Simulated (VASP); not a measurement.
# CuF2 (P2_1/c) in VASP: notebook

One crystal, CuF2, is run at these levels: PBE; tasks: single point.

Everything below comes from runs of VASP 6.6.1. Logs are shortened: lines on timing, memory, paths and dates and some standing lists are left out, and cuts for length are marked.

**1. The structure**

The structure is monoclinic, space group P2_1/c (No. 14). The conventional cell has a = 3.320 Å, b = 4.540 Å, c = 5.343 Å, α = 90.00°, β = 121.44°, γ = 90.00°. Cu (site symmetry -1) has 4 F at 1.91 to 1.93 Å as nearest neighbours. Around F (site symmetry 1) lie 2 Cu at 1.91 to 1.93 Å.

**2. Single point, PBE, collinear spin, typed start**

The input, INCAR:

```
SYSTEM = CuF2
ALGO = Normal
EDIFF = 1E-7
ENCUT = 520
GGA = PE
ISIF = 2
ISMEAR = 0
ISPIN = 2
LASPH = .True.
LCHARG = .False.
LMAXMIX = 4
LORBIT = 11
LREAL = .False.
LWAVE = .False.
MAGMOM = 1 1 -1 -1 0 0 0 0 0 0 0 0
NBANDS = 66
NELM = 150
PREC = Accurate
SIGMA = 0.02
```

The input, KPOINTS:

```
k-points
0
Gamma
  4 6 5
  0 0 0
```

The input, POSCAR:

```
CuF2
1.0
    6.6400000000      0.0000000000      0.0000000000
    0.0000000000      4.5400000000      0.0000000000
   -2.7868682953      0.0000000000      4.5589330534
Cu F
4 8
Direct
    0.0000000000      0.0000000000      0.0000000000
    0.5000000000      0.0000000000      0.0000000000
    0.0000000000      0.5000000000      0.5000000000
    0.5000000000      0.5000000000      0.5000000000
    0.1280000000      0.3000000000      0.3000000000
    0.6280000000      0.3000000000      0.3000000000
    0.3720000000      0.8000000000      0.2000000000
    0.8720000000      0.8000000000      0.2000000000
    0.3720000000      0.7000000000      0.7000000000
    0.8720000000      0.7000000000      0.7000000000
    0.1280000000      0.2000000000      0.8000000000
    0.6280000000      0.2000000000      0.8000000000
```

Potentials or basis: VASP PAW PBE potentials, release 64 (Cu, F).

The run is started by

```console
cat potpaw_PBE.64/Cu/POTCAR potpaw_PBE.64/F/POTCAR > POTCAR
mpirun -np 1 vasp_std > vasp.out
```

OUTCAR:

```text
SYSTEM = CuF2
   EDIFF = 1E-7
   ENCUT = 520
   GGA = PE
   ISIF = 2
   ISMEAR = 0
   ISPIN = 2
   LASPH = .True.
   LORBIT = 11
   LREAL = .False.
   NELM = 150
   PREC = Accurate

 ion  position               nearest neighbor table
   1  0.000  0.000  0.000-   8 1.91  11 1.91  10 1.93   5 1.93   7 2.31  12 2.31
   2  0.500  0.000  0.000-   7 1.91  12 1.91   9 1.93   6 1.93  11 2.31   8 2.31
   3  0.000  0.500  0.500-   5 1.91  10 1.91   8 1.93  11 1.93   6 2.31   9 2.31
   4  0.500  0.500  0.500-   6 1.91   9 1.91   7 1.93  12 1.93  10 2.31   5 2.31
   5  0.128  0.300  0.300-   3 1.91   1 1.93   4 2.31
   6  0.628  0.300  0.300-   4 1.91   2 1.93   3 2.31
   7  0.372  0.800  0.200-   2 1.91   4 1.93   1 2.31
   8  0.872  0.800  0.200-   1 1.91   3 1.93   2 2.31
   9  0.372  0.700  0.700-   4 1.91   2 1.93   3 2.31
  10  0.872  0.700  0.700-   3 1.91   1 1.93   4 2.31
  11  0.128  0.200  0.800-   1 1.91   3 1.93   2 2.31
  12  0.628  0.200  0.800-   2 1.91   4 1.93   1 2.31
[... 9 lines left out ...]
 A1 = (  -2.7868682953,   0.0000000000,   4.5589330534)
 A2 = (   0.0000000000,   4.5400000000,   0.0000000000)
 A3 = (  -3.8531317047,   0.0000000000,  -4.5589330534)

Analysis of symmetry for initial positions (statically):
=====================================================================
 Subroutine PRICEL returns following result:

  LATTYP: Found a simple monoclinic cell.
 ALAT       =     3.3200000000
 B/A-ratio  =     1.3674698795
 C/A-ratio  =     1.3825301205
 COS(beta)  =    -0.1161506982
[... 12 lines left out ...]
 Subroutine GETGRP returns: Found  4 space group operations
 (whereof  2 operations were pure point group operations)
 out of a pool of  4 trial point group operations.

The static configuration has the point symmetry S_2 .
 The point group associated with its full space group is C_2h.

Analysis of symmetry for dynamics (positions and initial velocities):
=====================================================================
 Subroutine PRICEL returns following result:

  LATTYP: Found a simple monoclinic cell.
 ALAT       =     3.3200000000
 B/A-ratio  =     1.3674698795
 C/A-ratio  =     1.3825301205
 COS(beta)  =    -0.1161506982
[... 12 lines left out ...]
 Subroutine GETGRP returns: Found  4 space group operations
 (whereof  2 operations were pure point group operations)
 out of a pool of  4 trial point group operations.

The dynamic configuration has the point symmetry S_2 .
 The point group associated with its full space group is C_2h.

Analysis of structural, dynamic, and magnetic symmetry:
=====================================================================
 Subroutine PRICEL returns following result:

  LATTYP: Found a simple monoclinic cell.
 ALAT       =     3.3200000000
 B/A-ratio  =     1.3674698795
 C/A-ratio  =     1.3825301205
 COS(beta)  =    -0.1161506982
[... 12 lines left out ...]
 Subroutine GETGRP returns: Found  4 space group operations
 (whereof  2 operations were pure point group operations)
 out of a pool of  4 trial point group operations.

The overall configuration has the point symmetry S_2 .
 The point group associated with its full space group is C_2h.

 Subroutine INISYM returns: Found  4 space group operations
 (whereof  2 operations are pure point group operations),
 and found     2 'primitive' translations

----------------------------------------------------------------------------------------

                                     Primitive cell

  volume of cell :      68.7159

  direct lattice vectors                    reciprocal lattice vectors
     3.320000000  0.000000000  0.000000000     0.301204819  0.000000000 -0.035223557
     0.000000000 -4.540000000  0.000000000     0.000000000 -0.220264317  0.000000000
    -0.533131705  0.000000000 -4.558933053     0.000000000  0.000000000 -0.219349569

  length of vectors
     3.320000000  4.540000000  4.590000000     0.303257386  0.220264317  0.219349569

  position of ions in fractional coordinates (direct lattice)
     0.000000000  0.000000000  0.000000000
     0.500000000  0.500000000  0.500000000
     0.956000000  0.700000000  0.700000000
     0.544000000  0.200000000  0.800000000
     0.044000000  0.300000000  0.300000000
     0.456000000  0.800000000  0.200000000

  ion indices of the primitive-cell ions
   primitive index   ion index
                 1           1
                 2           3
                 3           5
                 4           8
                 5          10
                 6          11

----------------------------------------------------------------------------------------

 KPOINTS: k-points

Automatic generation of k-mesh.
 Grid dimensions read from file:
 generate k-points for:    4    6    5

 Generating k-lattice:

  Cartesian coordinates                     Fractional coordinates (reciprocal lattice)
     0.037650602  0.000000000  0.023015751     0.250000000  0.000000000  0.000000000
     0.000000000  0.036710720  0.000000000     0.000000000  0.166666667  0.000000000
     0.000000000  0.000000000  0.043869914     0.000000000  0.000000000  0.200000000

  Length of vectors
     0.044128139  0.036710720  0.043869914

  Shift w.r.t. Gamma in fractional coordinates (k-lattice)
     0.000000000  0.000000000  0.000000000

 Subroutine IBZKPT returns following result:
 ===========================================

 Found     44 irreducible k-points:

 Following reciprocal coordinates:
            Coordinates               Weight
  0.000000  0.000000  0.000000      1.000000
  0.250000  0.000000  0.000000      2.000000
  0.500000  0.000000  0.000000      1.000000
  0.000000  0.166667  0.000000      2.000000
  0.250000  0.166667  0.000000      4.000000
  0.500000  0.166667  0.000000      2.000000
[... 16 lines left out ...]
  0.500000  0.333333  0.200000      4.000000
 -0.250000  0.333333  0.200000      4.000000
 [... further k-points ...]
   k-points           NKPTS =     44   k-points in BZ     NKDIM =     44   number of bands    NBANDS=     66
   number of dos      NEDOS =    301   number of ions     NIONS =     12
   total plane-waves  NPLWV =  72000
   dimension x,y,z NGX =    50 NGY =   36 NGZ =   40
   dimension x,y,z NGXF=   100 NGYF=   72 NGZF=   80
   ions per type =               4   8
   NGX,Y,Z   is equivalent  to a cutoff of  12.52, 13.18, 12.45 a.u.
   NGXF,Y,Z  is equivalent  to a cutoff of  25.04, 26.36, 24.89 a.u.
 SYSTEM =  CuF2
   PREC   = accura    normal or accurate (medium, high low for compatibility)
   ISTART =      0    job   : 0-new  1-cont  2-samecut
   ICHARG =      2    charge: 1-file 2-atom 10-const
   ISPIN  =      2    spin polarized calculation?
   LNONCOLLINEAR =      F non collinear calculations
   LSORBIT =      F    spin-orbit coupling
   LASPH  =      T    aspherical Exc in radial PAW
   ENCUT  =  520.0 eV  38.22 Ry    6.18 a.u.  12.35  8.44  9.93*2*pi/ulx,y,z
   NELM   =    150;   NELMIN=  2; NELMDL= -5     # of ELM steps
   EDIFF  = 0.1E-06   stopping-criterion for ELM
   LREAL  =      F    real-space projection
   EDIFFG = 0.1E-05   stopping-criterion for IOM
   NSW    =      0    number of steps for IOM
   IBRION =     -1    ionic relax: 0-MD 1-quasi-New 2-CG
   NFREE  =      0    steps in history (QN), initial steepest desc. (CG)
   ISIF   =      2    stress and relaxation
   ISYM   =      2    0-nonsym 1-usesym 2-fastsym
   POTIM  = 0.5000    time-step for ionic-motion
   TEBEG  =    0.0;   TEEND  =   0.0 temperature during run
   PSTRESS=    0.0 pullay stress
   NELECT =     100.0000    total number of electrons
   NUPDOWN=      -1.0000    fix difference up-down
   EMIN   =  10.00;   EMAX   =-10.00  energy-range for DOS
   EFERMI =   0.00;   METHOD = LEGACY
   ISMEAR =     0;   SIGMA  =   0.02  broadening in eV -4-tet -1-fermi 0-gaus
   EFERMI_NEDOS =   21; number of points for ismear=-14 and -15
   IALGO  =     38    algorithm
   IMIX   =      4    mixing-type and parameters
     AMIX     =   0.40;   BMIX     =  1.00
     AMIX_MAG =   1.60;   BMIX_MAG =  1.00
  volume/ion in A,a.u.               =      11.45        77.29
  Fermi-wavevector in a.u.,A,eV,Ry     =   1.472468  2.782561 29.499624  2.168161
  Thomas-Fermi vector in A             =   2.587479
   LORBIT       =     11    0 simple, 1 ext, 2 COOP (PROOUT), +10 PAW based schemes
   GGA     = PE    functional components
   LHFCALC =     F    Hartree Fock is set to
   AEXX    =    0.0000 exact exchange contribution
   IVDW    =     0    specifies the selected vdW correction
   LEPSILON=     F    determine dielectric tensor
   LRPA    =     F    only Hartree local field effects (RPA)
 spin polarized calculation
 Gauss-broadening in eV      SIGMA  =   0.02
  energy-cutoff  :      520.00
  volume of cell :      137.43
 maximum number of plane-waves:      3720
 NGX is ok and might be reduce to    50
   NGX = 25   NGY = 17   NGZ = 19

 number of electron     100.0000000 magnetization       0.0000000

 number of electron      99.9999981 magnetization       0.0000000

 Free energy of the ion-electron system (eV)
  ---------------------------------------------------
  ext. energy  EPLUGINS =         0.00000000
  ---------------------------------------------------
  free energy    TOTEN  =       -47.46221682 eV

  energy without entropy =      -47.46221682  energy(sigma->0) =      -47.46221682

 E-fermi :   1.7953     XC(G=0): -10.2874

 val. band max:        1.6129540570   @ k =   0.0000   0.0000   0.0000
 cond. band min:       1.9050151227   @ k =   0.5000   0.3333   0.4000
 fundamental gap:      0.2920610657
 Fermi energy:         1.7953286303

 spin component 1

 k-point     1 :       0.0000    0.0000    0.0000
  band No.  band energies     occupation
      1     -21.6787      1.00000
      2     -21.1536      1.00000
      3     -21.0557      1.00000
      4     -21.0546      1.00000
      5     -20.8869      1.00000
      6     -20.8787      1.00000
[... 1549 lines left out ...]
     61      12.3129      0.00000
     62      13.6282      0.00000

 [... further k-points ...]

 spin component 2

 k-point     1 :       0.0000    0.0000    0.0000
  band No.  band energies     occupation
      1     -21.6787      1.00000
      2     -21.1536      1.00000
      3     -21.0557      1.00000
      4     -21.0546      1.00000
      5     -20.8869      1.00000
      6     -20.8787      1.00000
[... 1549 lines left out ...]
     61      12.2903      0.00000
     62      13.6623      0.00000

 [... further k-points ...]

 [bands above 62 left out]

------------------------ aborting loop because EDIFF is reached ----------------------------------------

  FORCE on cell =-STRESS in cart. coord.  units (eV):
  Direction    XX          YY          ZZ          XY          YZ          ZX
  --------------------------------------------------------------------------------------
  -------------------------------------------------------------------------------------
  Total        5.6803814      4.5318167      4.4007846      0.0000000      0.0000000     -0.5334058
  in kB       66.2217923     52.8318447     51.3042737      0.0000000      0.0000000     -6.2184356
  external PRESSURE =      56.7859702 kB  Pullay stress =       0.0000000 kB

 VOLUME and BASIS-vectors are now :
 -----------------------------------------------------------------------------
  energy-cutoff  :      520.00
  volume of cell :      137.43
      direct lattice vectors                 reciprocal lattice vectors
     6.640000000  0.000000000  0.000000000     0.150602410  0.000000000  0.092063006
     0.000000000  4.540000000  0.000000000     0.000000000  0.220264317  0.000000000
    -2.786868295  0.000000000  4.558933053     0.000000000  0.000000000  0.219349569

 POSITION                                       TOTAL-FORCE (eV/Angst)
 -----------------------------------------------------------------------------------
      0.00000      0.00000      0.00000        -0.000000      0.000000     -0.000000
      3.32000      0.00000      0.00000        -0.000000      0.000000     -0.000000
     -1.39343      2.27000      2.27947        -0.000000      0.000000     -0.000000
      1.92657      2.27000      2.27947        -0.000000      0.000000     -0.000000
      0.01386      1.36200      1.36768         0.105241     -0.158957     -0.160678
      3.33386      1.36200      1.36768         0.105241     -0.158957     -0.160678
      1.91271      3.63200      0.91179        -0.105241     -0.158957      0.160678
      5.23271      3.63200      0.91179        -0.105241     -0.158957      0.160678
      0.51927      3.17800      3.19125        -0.105241      0.158957      0.160678
      3.83927      3.17800      3.19125        -0.105241      0.158957      0.160678
     -1.37957      0.90800      3.64715         0.105241      0.158957     -0.160678
      1.94043      0.90800      3.64715         0.105241      0.158957     -0.160678
 -----------------------------------------------------------------------------------
    total drift:                                0.000000      0.000000     -0.000000

  FREE ENERGIE OF THE ION-ELECTRON SYSTEM (eV)
  ---------------------------------------------------
  free  energy   TOTEN  =       -47.4622168244 eV

  energy  without entropy=      -47.4622168244  energy(sigma->0) =      -47.46221682

 total charge

# of ion       s       p       d       tot
------------------------------------------
    1        0.296   0.329   9.079   9.704
    2        0.296   0.329   9.079   9.704
    3        0.296   0.329   9.079   9.704
    4        0.296   0.329   9.079   9.704
    5        1.738   4.346   0.000   6.084
    6        1.738   4.346   0.000   6.084
    7        1.738   4.346   0.000   6.084
    8        1.738   4.346   0.000   6.084
    9        1.738   4.346   0.000   6.084
   10        1.738   4.346   0.000   6.084
   11        1.738   4.346   0.000   6.084
   12        1.738   4.346   0.000   6.084
--------------------------------------------------
tot         15.087  36.081  36.316  87.484

 magnetization (x)

# of ion       s       p       d       tot
------------------------------------------
    1       -0.004  -0.004   0.622   0.614
    2       -0.004  -0.004   0.622   0.614
    3        0.004   0.004  -0.622  -0.614
    4        0.004   0.004  -0.622  -0.614
    5        0.000   0.000   0.000   0.001
    6        0.000   0.000   0.000   0.001
    7       -0.000  -0.000   0.000  -0.001
    8       -0.000  -0.000   0.000  -0.001
    9        0.000   0.000   0.000   0.001
   10        0.000   0.000   0.000   0.001
   11       -0.000  -0.000   0.000  -0.001
   12       -0.000  -0.000   0.000  -0.001
--------------------------------------------------
tot          0.000   0.000   0.000   0.000
```

Run time: 15 min. Hardware: 1 thread of Intel Xeon Platinum 8559C (Emerald Rapids), shared host; peak memory 0.64 GiB.

Results:

```
Free energy                                           : -47.4622 eV
Pressure                                              : 5.7 GPa
Largest force                                         : 0.249 eV/Å
Band gap on the k mesh                                : 0.29 eV
Net moment                                            : 0.00 μB per cell
Site moments                                          : Cu +0.61, -0.61; F +0.00, -0.00 μB
Valence electrons inside the program's atomic spheres : Cu 9.70; F 6.08
```

Forces in eV/Å, atoms in the order of the input:
```
Cu   0.000  0.000  0.000
Cu   0.000  0.000  0.000
Cu   0.000  0.000  0.000
Cu   0.000  0.000  0.000
F    0.105 -0.159 -0.161
F    0.105 -0.159 -0.161
F   -0.105 -0.159  0.161
F   -0.105 -0.159  0.161
F   -0.105  0.159  0.161
F   -0.105  0.159  0.161
F    0.105  0.159 -0.161
F    0.105  0.159 -0.161
```

Levels at points of the mesh, in eV from the valence-band top:
Spin up:
```tsv
k point	band 48	band 49	band 50	band 51	band 52	band 53
(0.00, 0.00, 0.00)	-0.36	-0.13	0.00	0.94	0.95	3.40
(0.50, 0.00, 0.00)	-0.77	-0.43	-0.43	0.91	0.91	5.22
(0.00, 0.50, 0.00)	-0.56	-0.55	-0.24	0.49	0.66	5.96
(0.50, 0.50, 0.00)	-0.85	-0.34	-0.34	0.60	0.60	7.13
```
Spin down:
```tsv
k point	band 47	band 48	band 49	band 50	band 51	band 52	band 53	band 54
(0.00, 0.00, 0.00)	-0.94	-0.36	-0.13	0.00	0.94	0.95	3.40	8.09
(0.50, 0.00, 0.00)	-0.77	-0.77	-0.43	-0.43	0.91	0.91	5.22	5.22
(0.00, 0.50, 0.00)	-0.80	-0.56	-0.55	-0.24	0.49	0.66	5.96	6.01
(0.50, 0.50, 0.00)	-0.85	-0.85	-0.34	-0.34	0.60	0.60	7.13	7.13
```

Caveat: an odd mesh through Γ misses points on the zone boundary, where band edges often lie.

(Continued in part 2 of 2.)
